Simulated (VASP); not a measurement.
# Band-edge properties of CuCl, part 9 of 9

Wanted: where the band edges of CuCl lie, how heavy the carriers are and how strain moves the gap. The start is a computed cell from the Materials Project.

VASP 6.6.1, plane waves and PAW; the level of theory is named at each step.

So far, least gap on mesh and path (eV): step 3 (bands on a dense mesh) 0.439; step 10 (bands of the strained cell, strain hydrostatic -0.5 %) 0.468; step 12 (bands of the strained cell, strain hydrostatic 0.5 %) 0.411; step 16 (bands of the strained cell, strain along x 0.5 %) 0.427; step 20 (bands of the strained cell) 0.427.

**24. Bands of the strained cell**

Level of this step: LDA; plane waves and PAW (Cu, Cl) (VASP).

The input, INCAR:

```
SYSTEM = CuCl
PREC = Accurate
ENCUT = 400
EDIFF = 1E-06
NELM = 100
ISMEAR = 0
SIGMA = 0.02
LREAL = .FALSE.
ALGO = Normal
GGA = CA
NBANDS = 21
LASPH = .TRUE.
LORBIT = 11
LWAVE = .FALSE.
LCHARG = .FALSE.
KPAR = 4
ISIF = 2
```

The input, POSCAR:

```
CuCl
1.0
    1.9171590450      1.1068722900      3.0839028000
   -1.9171590450      1.1068722900      3.0839028000
    0.0000000000     -2.2137445810      3.0839028000
Cu Cl
1 1
Direct
    0.9902797573      0.9902797573      0.9902797573
    0.2427202427      0.2427202427      0.2427202427
```

The input, KPOINTS:

```
Automatic mesh
0
Gamma
10 10 10
0 0 0
```

The input, KPOINTS_OPT:

```
Line mode
16
Line-mode
Reciprocal
  0.00000000   0.00000000   0.00000000 GAMMA
  0.50000000   0.00000000   0.00000000 L

  0.50000000   0.00000000   0.00000000 L
  0.50000000   0.25254872  -0.25254872 B1

  0.74745128   0.50000000   0.25254872 B
  0.50000000   0.50000000   0.50000000 Z

  0.50000000   0.50000000   0.50000000 Z
  0.00000000   0.00000000   0.00000000 GAMMA

  0.00000000   0.00000000   0.00000000 GAMMA
  0.37627436   0.00000000  -0.37627436 X

  0.62372564   0.37627436   0.00000000 Q
  0.50000000   0.50000000   0.00000000 F

  0.50000000   0.50000000   0.00000000 F
  0.62372564   0.62372564   0.25254872 P1

  0.62372564   0.62372564   0.25254872 P1
  0.50000000   0.50000000   0.50000000 Z

  0.50000000   0.00000000   0.00000000 L
  0.74745128   0.37627436   0.37627436 P
```

The projector-augmented-wave data sets are Cu and Cl (LDA family, release 64).

Command:

```
mpirun -np 4 vasp_std
```

Output:

```text
[... set-up lines as in an earlier step ...]
 entering main loop
       N       E                     dE             d eps       ncg     rms          rms(c)
DAV:   1     0.108130200009E+03    0.10813E+03   -0.67600E+03  5144   0.877E+02
DAV:   2     0.172705027407E+01   -0.10640E+03   -0.93366E+02  5234   0.215E+02
DAV:   3    -0.776096558510E+01   -0.94880E+01   -0.92347E+01  6026   0.648E+01
DAV:   4    -0.795815905866E+01   -0.19719E+00   -0.19678E+00  5790   0.884E+00
[...]
DAV:  10    -0.772868083355E+01   -0.86364E-05   -0.30025E-04  7022   0.240E-01    0.221E-02
DAV:  11    -0.772868524559E+01   -0.44120E-05   -0.12625E-05  6929   0.272E-02    0.953E-03
DAV:  12    -0.772868503778E+01    0.20781E-06   -0.15149E-07  3725   0.945E-03
   1 F= -.77286850E+01 E0= -.77286850E+01  d E =-.220563E-31
 Start KPOINTS_OPT (optional k-point list driver)
k-point batch [1-116\144]
       N       E                     dE             ncg
DAV:   1     0.123954339737E+05   -0.40163E+05     5196
DAV:   2    -0.190229532469E+03   -0.12586E+05     5215
DAV:   3    -0.131926890940E+04   -0.11290E+04     5947
DAV:   4    -0.134338250642E+04   -0.24114E+02     5721
[...]
DAV:   8    -0.134397348148E+04   -0.21429E-04     4705
DAV:   9    -0.134397348252E+04   -0.10496E-05     3962
DAV:  10    -0.134397348276E+04   -0.23611E-06     3696
k-point batch [117-144\144]
       N       E                     dE             ncg
DAV:   1     0.460874966620E+05   -0.12583E+05     1262
DAV:   2     0.430406592379E+05   -0.30468E+04     1249
DAV:   3     0.427486528575E+05   -0.29201E+03     1440
DAV:   4     0.427424340236E+05   -0.62188E+01     1407
DAV:   5     0.427422930753E+05   -0.14095E+00     1555
DAV:   6     0.427422885461E+05   -0.45292E-02     1518
DAV:   7     0.427422883817E+05   -0.16436E-03     1538
DAV:   8     0.427422883752E+05   -0.65872E-05     1200
DAV:   9     0.427422883749E+05   -0.24380E-06      966
```

The job ended after 81 s (4 MPI ranks of AMD EPYC 7R43, shared host; peak memory 0.69 GiB).

Parts of OUTCAR (step 24):

```text
  Total       -1.5816257     -1.5816257     -1.3974817     -0.0000000      0.0000000      0.0000000
  in kB      -64.5366941    -64.5366941    -57.0228771     -0.0000000      0.0000000      0.0000000
  external PRESSURE =     -62.0320885 kB  Pullay stress =       0.0000000 kB

 POSITION                                       TOTAL-FORCE (eV/Angst)
 -----------------------------------------------------------------------------------
      0.00000     -0.00000      9.16178         0.000000      0.000000     -0.002614
      0.00000     -0.00000      2.24558         0.000000     -0.000000      0.002614
 -----------------------------------------------------------------------------------
    total drift:                               -0.000000      0.000000     -0.000063

  FREE ENERGIE OF THE ION-ELECTRON SYSTEM (eV)
  ---------------------------------------------------
  free  energy   TOTEN  =        -7.7286850378 eV

  energy  without entropy=       -7.7286850378  energy(sigma->0) =       -7.72868504

[... 2 parts as in an earlier step ...]

[... 1 further part left out ...]
[key lines of the parts left out:]
E-fermi :   3.7839
```

The run ends at a pressure of -6.20 GPa, with forces up to 0.0026 eV/Å.

**25. Deformation of the gap**

This step: gap under strain, LDA; plane waves and PAW (VASP 6.6.1).

The slopes are differences of the gaps above.

No new run; the numbers come from the runs before.

Linear strain along the axis, or along all three; slopes differ where strain splits an edge or moves it to another point. Gap under strain:

```csv
strain,gap at -0.5 % (eV),gap unstrained (eV),gap at +0.5 % (eV),slope under compression (eV per unit strain),slope under tension (eV per unit strain)
hydrostatic,0.4676,0.4385,0.4108,-5.82,-5.54
along x,0.4487,0.4385,0.4274,-2.04,-2.22
along y,0.4487,0.4385,0.4273,-2.04,-2.24
along z,0.4457,0.4385,0.4328,-1.44,-1.14
```

**26. Orbitals for bands with HSE06**

This step: PBE; plane waves and PAW (Cu, Cl) (VASP 6.6.1).

The hybrid starts from PBE orbitals, which saves many expensive cycles.

The input, INCAR:

```
SYSTEM = CuCl
PREC = Accurate
ENCUT = 400
EDIFF = 1E-05
NELM = 100
ISMEAR = 0
SIGMA = 0.02
LREAL = .FALSE.
ALGO = Normal
GGA = PE
NBANDS = 15
LASPH = .TRUE.
LORBIT = 11
LWAVE = .TRUE.
LCHARG = .FALSE.
KPAR = 4
```

The input, POSCAR:

```
CuCl
1.0
    1.9171590450      1.1068722900      3.0685600000
   -1.9171590450      1.1068722900      3.0685600000
    0.0000000000     -2.2137445810      3.0685600000
Cu Cl
1 1
Direct
    0.9896649830      0.9896649830      0.9896649830
    0.2433350170      0.2433350170      0.2433350170
```

The input, KPOINTS:

```
Automatic mesh
0
Gamma
6 6 6
0 0 0
```

Command:

```
mpirun -np 4 vasp_std
```

Output:

```text
[banner, memory and clock lines left out]
running    4 mpi-ranks, on    1 nodes
 distrk:  each k-point on    1 cores,    4 groups
 distr:  one band on    1 cores,    1 groups

 POSCAR found type information on POSCAR CuCl
 POSCAR found :  2 types and       2 ions
|                                                                             |
|               ----> ADVICE to this user running VASP <----                  |
|                                                                             |
|     You enforced a specific xc type in the INCAR file but a different       |
|     [... a line on the potential file left out ...]
|     I HOPE YOU KNOW WHAT YOU ARE DOING!                                     |
|                                                                             |

 LDA part: xc-table for (Slater+PW92), standard interpolation
 POSCAR, INCAR and KPOINTS ok, starting setup
 FFT: planning ... GRIDC
 FFT: planning ... GRID_SOFT
 FFT: planning ... GRID
 WAVECAR not read
 entering main loop
       N       E                     dE             d eps       ncg     rms          rms(c)
DAV:   1     0.105280790798E+03    0.10528E+03   -0.74121E+03   960   0.125E+03
DAV:   2     0.150368793748E+01   -0.10378E+03   -0.94723E+02  1023   0.249E+02
DAV:   3    -0.631824279858E+01   -0.78219E+01   -0.77172E+01  1275   0.752E+01
DAV:   4    -0.652327445663E+01   -0.20503E+00   -0.20487E+00  1144   0.118E+01
DAV:   5    -0.653215532360E+01   -0.88809E-02   -0.88803E-02  1435   0.270E+00    0.546E+00
DAV:   6    -0.640155783761E+01    0.13060E+00   -0.10208E+00  1226   0.287E+01    0.327E+00
DAV:   7    -0.634678237084E+01    0.54775E-01   -0.40713E-01  1121   0.168E+01    0.231E+00
DAV:   8    -0.634168989813E+01    0.50925E-02   -0.12487E-02  1608   0.213E+00    0.794E-01
DAV:   9    -0.634142597717E+01    0.26392E-03   -0.35402E-03  1405   0.139E+00    0.574E-02
DAV:  10    -0.634143440346E+01   -0.84263E-05   -0.44197E-04  1566   0.440E-01    0.306E-02
DAV:  11    -0.634147701929E+01   -0.42616E-04   -0.76973E-05  1167   0.864E-02    0.876E-03
DAV:  12    -0.634147741998E+01   -0.40069E-06   -0.15297E-06   851   0.157E-02
   1 F= -.63414774E+01 E0= -.63414774E+01  d E =-.297745E-27
 writing wavefunctions
```

Run time: 14 s. Hardware: 4 MPI ranks; peak memory 0.48 GiB; 51 s of CPU time.

From OUTCAR (step 26):

```text
   k-points           NKPTS =     32   k-points in BZ     NKDIM =     32   number of bands    NBANDS=     15

   NELECT =      18.0000    total number of electrons

 E-fermi :   4.2363

 k-point     1 :       0.0000    0.0000    0.0000
  band No.  band energies     occupation
    ...
      5       2.5574      2.00000
      6       2.5574      2.00000
      7       4.0608      2.00000
      8       4.0890      2.00000
      9       4.0890      2.00000
     10       4.6660      0.00000
     11      10.7395      0.00000
     12      10.7395      0.00000
     13      11.0364      0.00000
     14      15.8196      0.00000
    ...

  Total        0.0888230      0.0888230      0.2861275     -0.0000000     -0.0000000     -0.0000000
  in kB        3.6424560      3.6424560     11.7335309     -0.0000000     -0.0000000     -0.0000000
  external PRESSURE =       6.3394810 kB  Pullay stress =       0.0000000 kB

 POSITION                                       TOTAL-FORCE (eV/Angst)
 -----------------------------------------------------------------------------------
      0.00000     -0.00000      9.11054         0.000000      0.000000     -0.015956
      0.00000     -0.00000      2.24006         0.000000     -0.000000      0.015956
 -----------------------------------------------------------------------------------
    total drift:                               -0.000000      0.000000     -0.000580

  FREE ENERGIE OF THE ION-ELECTRON SYSTEM (eV)
  ---------------------------------------------------
  free  energy   TOTEN  =        -6.3414774200 eV

  energy  without entropy=       -6.3414774200  energy(sigma->0) =       -6.34147742

[... 6 parts as in an earlier step ...]

[... 10 further parts left out ...]
```

The PAW data sets were made with LDA, a small mismatch for this functional.

Numbers from this step:

* bands: 15
* irreducible k-points: 32
* free energy (TOTEN): -6.341 eV
* Fermi energy: 4.236 eV
* pressure: 0.6339 GPa
* gap on the k-mesh: 0.577 eV
* least direct gap on the k-mesh: 0.577 eV

At this level the gap is 0.58 eV on the k-mesh of the self-consistent run, which can miss the band edges.

**27. Bands with HSE06**

This step: HSE06; plane waves and PAW (Cu, Cl) (VASP 6.6.1).

A quarter of screened exact exchange corrects much of the semilocal gap error; its cost forces a coarser mesh.

The input, INCAR:

```
SYSTEM = CuCl
PREC = Accurate
ENCUT = 400
EDIFF = 1E-06
NELM = 100
ISMEAR = 0
SIGMA = 0.02
LREAL = .FALSE.
ALGO = Normal
LHFCALC = .TRUE.
AEXX = 0.25
GGA = PE
HFSCREEN = 0.2
LASPH = .TRUE.
NBANDS = 15
PRECFOCK = Fast
LORBIT = 11
LWAVE = .FALSE.
LCHARG = .FALSE.
KPAR = 4
ISIF = 2
```

POSCAR is that of step 26.

KPOINTS is that of step 26.

The input, KPOINTS_OPT:

```
Line mode
8
Line-mode
Reciprocal
  0.00000000   0.00000000   0.00000000 GAMMA
  0.50000000   0.00000000   0.00000000 L

  0.50000000   0.00000000   0.00000000 L
  0.50000000   0.25340969  -0.25340969 B1

  0.74659031   0.50000000   0.25340969 B
  0.50000000   0.50000000   0.50000000 Z

  0.50000000   0.50000000   0.50000000 Z
  0.00000000   0.00000000   0.00000000 GAMMA

  0.00000000   0.00000000   0.00000000 GAMMA
  0.37670484   0.00000000  -0.37670484 X

  0.62329516   0.37670484   0.00000000 Q
  0.50000000   0.50000000   0.00000000 F

  0.50000000   0.50000000   0.00000000 F
  0.62329516   0.62329516   0.25340969 P1

  0.62329516   0.62329516   0.25340969 P1
  0.50000000   0.50000000   0.50000000 Z

  0.50000000   0.00000000   0.00000000 L
  0.74659031   0.37670484   0.37670484 P
```

The run starts from files that an earlier step left in the folder.

Command:

```
mpirun -np 4 vasp_std
```

Output:

```text
[banner, memory and clock lines left out]
running    4 mpi-ranks, on    1 nodes
 distrk:  each k-point on    1 cores,    4 groups
 distr:  one band on    1 cores,    1 groups

 POSCAR found type information on POSCAR CuCl
 POSCAR found :  2 types and       2 ions
 [... a notice as in an earlier step ...]

 LDA part: xc-table for (Slater+PW92), standard interpolation
 found WAVECAR, reading the header
 POSCAR, INCAR and KPOINTS ok, starting setup
 FFT: planning ... GRIDC
 FFT: planning ... GRID_SOFT
 FFT: planning ... GRID
 reading WAVECAR
 the WAVECAR file was read successfully
 initial charge from wavefunction
 entering main loop
       N       E                     dE             d eps       ncg     rms          rms(c)
DAV:   1    -0.763727190868E+01   -0.76373E+01   -0.50862E-01  1244   0.270E+01    0.190E+00
DAV:   2    -0.755921687778E+01    0.78055E-01   -0.46547E-01  1037   0.245E+01    0.599E-01
DAV:   3    -0.756853041866E+01   -0.93135E-02   -0.20828E-02  1277   0.136E+00    0.413E-01
DAV:   4    -0.756775122513E+01    0.77919E-03   -0.50014E-03  1247   0.233E+00    0.255E-01
DAV:   5    -0.756782505558E+01   -0.73830E-04   -0.81462E-04  1491   0.475E-01    0.195E-01
DAV:   6    -0.756781947969E+01    0.55759E-05   -0.54243E-05  1348   0.242E-01    0.120E-01
DAV:   7    -0.756781864342E+01    0.83626E-06   -0.18893E-05  1493   0.700E-02    0.726E-02
DAV:   8    -0.756781932848E+01   -0.68505E-06   -0.19166E-06  1135   0.165E-02
   1 F= -.75678193E+01 E0= -.75678193E+01  d E =-.167122E-19
 Start KPOINTS_OPT (optional k-point list driver)
k-point batch [1-32\72]
       N       E                     dE             ncg
DAV:   1     0.338369770077E+04   -0.10104E+05      968
DAV:   2    -0.600307520243E+03   -0.39840E+04     1023
DAV:   3    -0.941616861130E+03   -0.34131E+03     1170
DAV:   4    -0.952912329237E+03   -0.11295E+02     1366
DAV:   5    -0.953200644891E+03   -0.28832E+00     1465
DAV:   6    -0.953212257974E+03   -0.11613E-01     1553
DAV:   7    -0.953212591984E+03   -0.33401E-03     1442
DAV:   8    -0.953212599288E+03   -0.73038E-05     1162
DAV:   9    -0.953212599720E+03   -0.43183E-06     1103
[...]
k-point batch [65-72\72]
       N       E                     dE             ncg
DAV:   1     0.151794688056E+05   -0.38521E+04      254
DAV:   2     0.141798646095E+05   -0.99960E+03      268
DAV:   3     0.141082433731E+05   -0.71621E+02      303
DAV:   4     0.141060112414E+05   -0.22321E+01      339
DAV:   5     0.141059327603E+05   -0.78481E-01      369
DAV:   6     0.141059289496E+05   -0.38108E-02      369
DAV:   7     0.141059288243E+05   -0.12523E-03      377
DAV:   8     0.141059288224E+05   -0.19383E-05      281
DAV:   9     0.141059288223E+05   -0.12030E-06      274
```

Elapsed: 39 min, on 4 MPI ranks; peak memory 1 GiB.

From OUTCAR (step 27):

```text
   k-points           NKPTS =     32   k-points in BZ     NKDIM =    216   number of bands    NBANDS=     15

   NELECT =      18.0000    total number of electrons

  exchange ACFDT corr.  =         0.00000000  see jH, gK, PRB 81, 115126

 E-fermi :   2.9409

 k-point     1 :       0.0000    0.0000    0.0000
  band No.  band energies     occupation
    ...
      5       0.9298      2.00000
      6       0.9298      2.00000
      7       2.7907      2.00000
      8       2.8203      2.00000
      9       2.8203      2.00000
     10       5.2025      0.00000
     11      11.4094      0.00000
     12      11.4094      0.00000
     13      11.7261      0.00000
     14      16.6153      0.00000
    ...

  Total        0.1347152      0.1347152      0.3185233      0.0000000     -0.0000000     -0.0000000
  in kB        5.5244050      5.5244050     13.0620163      0.0000000     -0.0000000     -0.0000000
  external PRESSURE =       8.0369421 kB  Pullay stress =       0.0000000 kB

 POSITION                                       TOTAL-FORCE (eV/Angst)
 -----------------------------------------------------------------------------------
      0.00000     -0.00000      9.11054         0.000000      0.000000     -0.012673
      0.00000     -0.00000      2.24006         0.000000     -0.000000      0.012673
 -----------------------------------------------------------------------------------
    total drift:                               -0.000131      0.000203     -0.000386

  FREE ENERGIE OF THE ION-ELECTRON SYSTEM (eV)
  ---------------------------------------------------
  free  energy   TOTEN  =        -7.5678193285 eV

  energy  without entropy=       -7.5678193285  energy(sigma->0) =       -7.56781933

[... 7 parts as in an earlier step ...]

[... 9 further parts left out ...]
```

Numbers from this step:

- SCF cycles: 8
- free energy (TOTEN): -7.568 eV
- Fermi energy: 2.941 eV
- pressure: 0.8037 GPa
- least gap on mesh and path: 2.381 eV
- least direct gap on mesh and path: 2.382 eV

The electronic bands at the labelled points (eV, zero at the valence-band top; v1 is the highest filled band, c1 the lowest empty one):

```
          point     v4     v3     v2     v1    c1    c2     c3     c4
              Γ  -1.89  -0.03   0.00   0.00  2.38  8.59   8.59   8.91
0.57 of the way  -1.88  -1.24  -0.42  -0.39  4.37  7.99   9.23   9.34
              L  -1.81  -1.76  -0.73  -0.66  4.88  8.73   9.12   9.15
0.57 of the way  -1.86  -1.68  -1.30  -0.90  6.57  7.22   8.95  10.58
             B1  -1.98  -1.69  -1.51  -1.05  6.74  7.51   9.37   9.67
      jump to B  -1.98  -1.69  -1.51  -1.05  6.74  7.51   9.37   9.67
0.57 of the way  -1.83  -1.68  -1.05  -0.83  5.80  7.51   9.15   9.89
              Z  -1.81  -1.74  -0.67  -0.67  4.75  8.87   8.95   8.95
0.57 of the way  -1.90  -0.87  -0.24  -0.24  3.80  8.10   9.07   9.07
              Γ  -1.89  -0.03   0.00   0.00  2.38  8.59   8.59   8.91
0.43 of the way  -1.85  -0.99  -0.75  -0.25  4.49  7.89   8.87   9.49
              X  -1.82  -1.69  -1.36  -1.14  6.01  7.13  10.02  11.41
      jump to Q  -1.82  -1.69  -1.36  -1.14  6.01  7.13  10.02  11.41
0.57 of the way  -1.75  -1.73  -1.37  -1.35  5.28  6.61  10.63  12.70
              F  -1.71  -1.65  -1.43  -1.42  5.03  6.46  10.84  13.31
0.43 of the way  -1.74  -1.73  -1.37  -1.35  5.25  6.67  10.62  12.59
             P1  -1.83  -1.66  -1.33  -1.14  5.89  7.29   9.95  11.26
0.43 of the way  -1.84  -1.66  -1.12  -0.88  5.94  7.39   9.36   9.93
              Z  -1.81  -1.74  -0.67  -0.67  4.75  8.87   8.95   8.95
      jump to L  -1.81  -1.76  -0.73  -0.66  4.88  8.73   9.12   9.15
0.57 of the way  -1.86  -1.68  -1.10  -0.91  6.08  7.45   9.27  10.11
              P  -1.83  -1.66  -1.33  -1.14  5.89  7.29   9.95  11.26
```

Of the projections kept (Cu, Cl), the largest for each band there; the rest of the weight can lie on other orbitals:

```
point       v4       v3       v2       v1       c1       c2       c3       c4
    Γ  Cu 1.00  Cu 0.73  Cu 0.74  Cu 0.74  Cu 0.59  Cu 0.99  Cu 0.99  Cu 1.00
    L  Cu 1.00  Cu 0.99  Cu 0.81  Cu 0.80  Cu 0.76  Cl 0.72  Cu 0.95  Cu 0.93
   B1  Cu 0.99  Cu 0.99  Cu 0.99  Cu 0.92  Cu 0.59  Cu 0.66  Cu 0.73  Cu 0.58
    B  Cu 0.99  Cu 0.99  Cu 0.99  Cu 0.92  Cu 0.59  Cu 0.66  Cu 0.73  Cu 0.58
    Z  Cu 1.00  Cu 0.99  Cu 0.81  Cu 0.81  Cu 0.78  Cl 0.72  Cu 0.95  Cu 0.95
    Γ  Cu 1.00  Cu 0.73  Cu 0.74  Cu 0.74  Cu 0.59  Cu 0.99  Cu 0.99  Cu 1.00
```

At this level the gap is 2.38 eV.

On this path the gap is direct, 2.38 eV, with the valence top at Γ and the conduction bottom at Γ.

**28. Outcome**

```json
{"gap, LDA": "0.439 eV", "gap with spin-orbit coupling": "0.383 eV", "gap, HSE06 without spin-orbit coupling": "2.38 eV", "electron masses, over edge bands and x, y, z, with spin-orbit coupling": "0.18 to 0.21 electron masses", "hole masses, over edge bands and x, y, z, with spin-orbit coupling": "0.54 to 1.1 electron masses", "mean electronic dielectric constant": "6.02"}
```

In words: In this R3m structure, which need not be the stable phase, the LDA gap is 0.44 eV and direct. Spin-orbit coupling changes the gap by -0.06 eV. HSE06, on a coarser mesh, gives 2.38 eV, 1.94 eV more. The two step lengths give masses within 21 % of each other; the spread may come from bands that bend away from a parabola or from noise in the tiny energy differences of the short step. The strain series leaves spin-orbit coupling out, which changes how the degenerate top splits under uniaxial strain, so those slopes would differ with it. Stretching all axes by 0.5 % moves the gap by -28 meV. Where a small direct gap sets a mass, a semilocal functional that makes the gap too small makes the mass too light; phonons, excitons and temperature are left out.

[Lines on the potential files, build, host, timing and source positions are cut from VASP's logs without a mark.]

[Logs are printed without paths, hosts, clocks, repeated set-up lines and the standing remarks that a program may print on its own settings, such as how far it seeks lower states.]

[Hosts, paths, dates, database ids (printed as entryN), source tags and the programs' standing remarks are cut or masked in the printed files.]

[In band tables of VASP the shares of atoms and orbitals are scaled to a sum of 1 inside the atoms' spheres.]
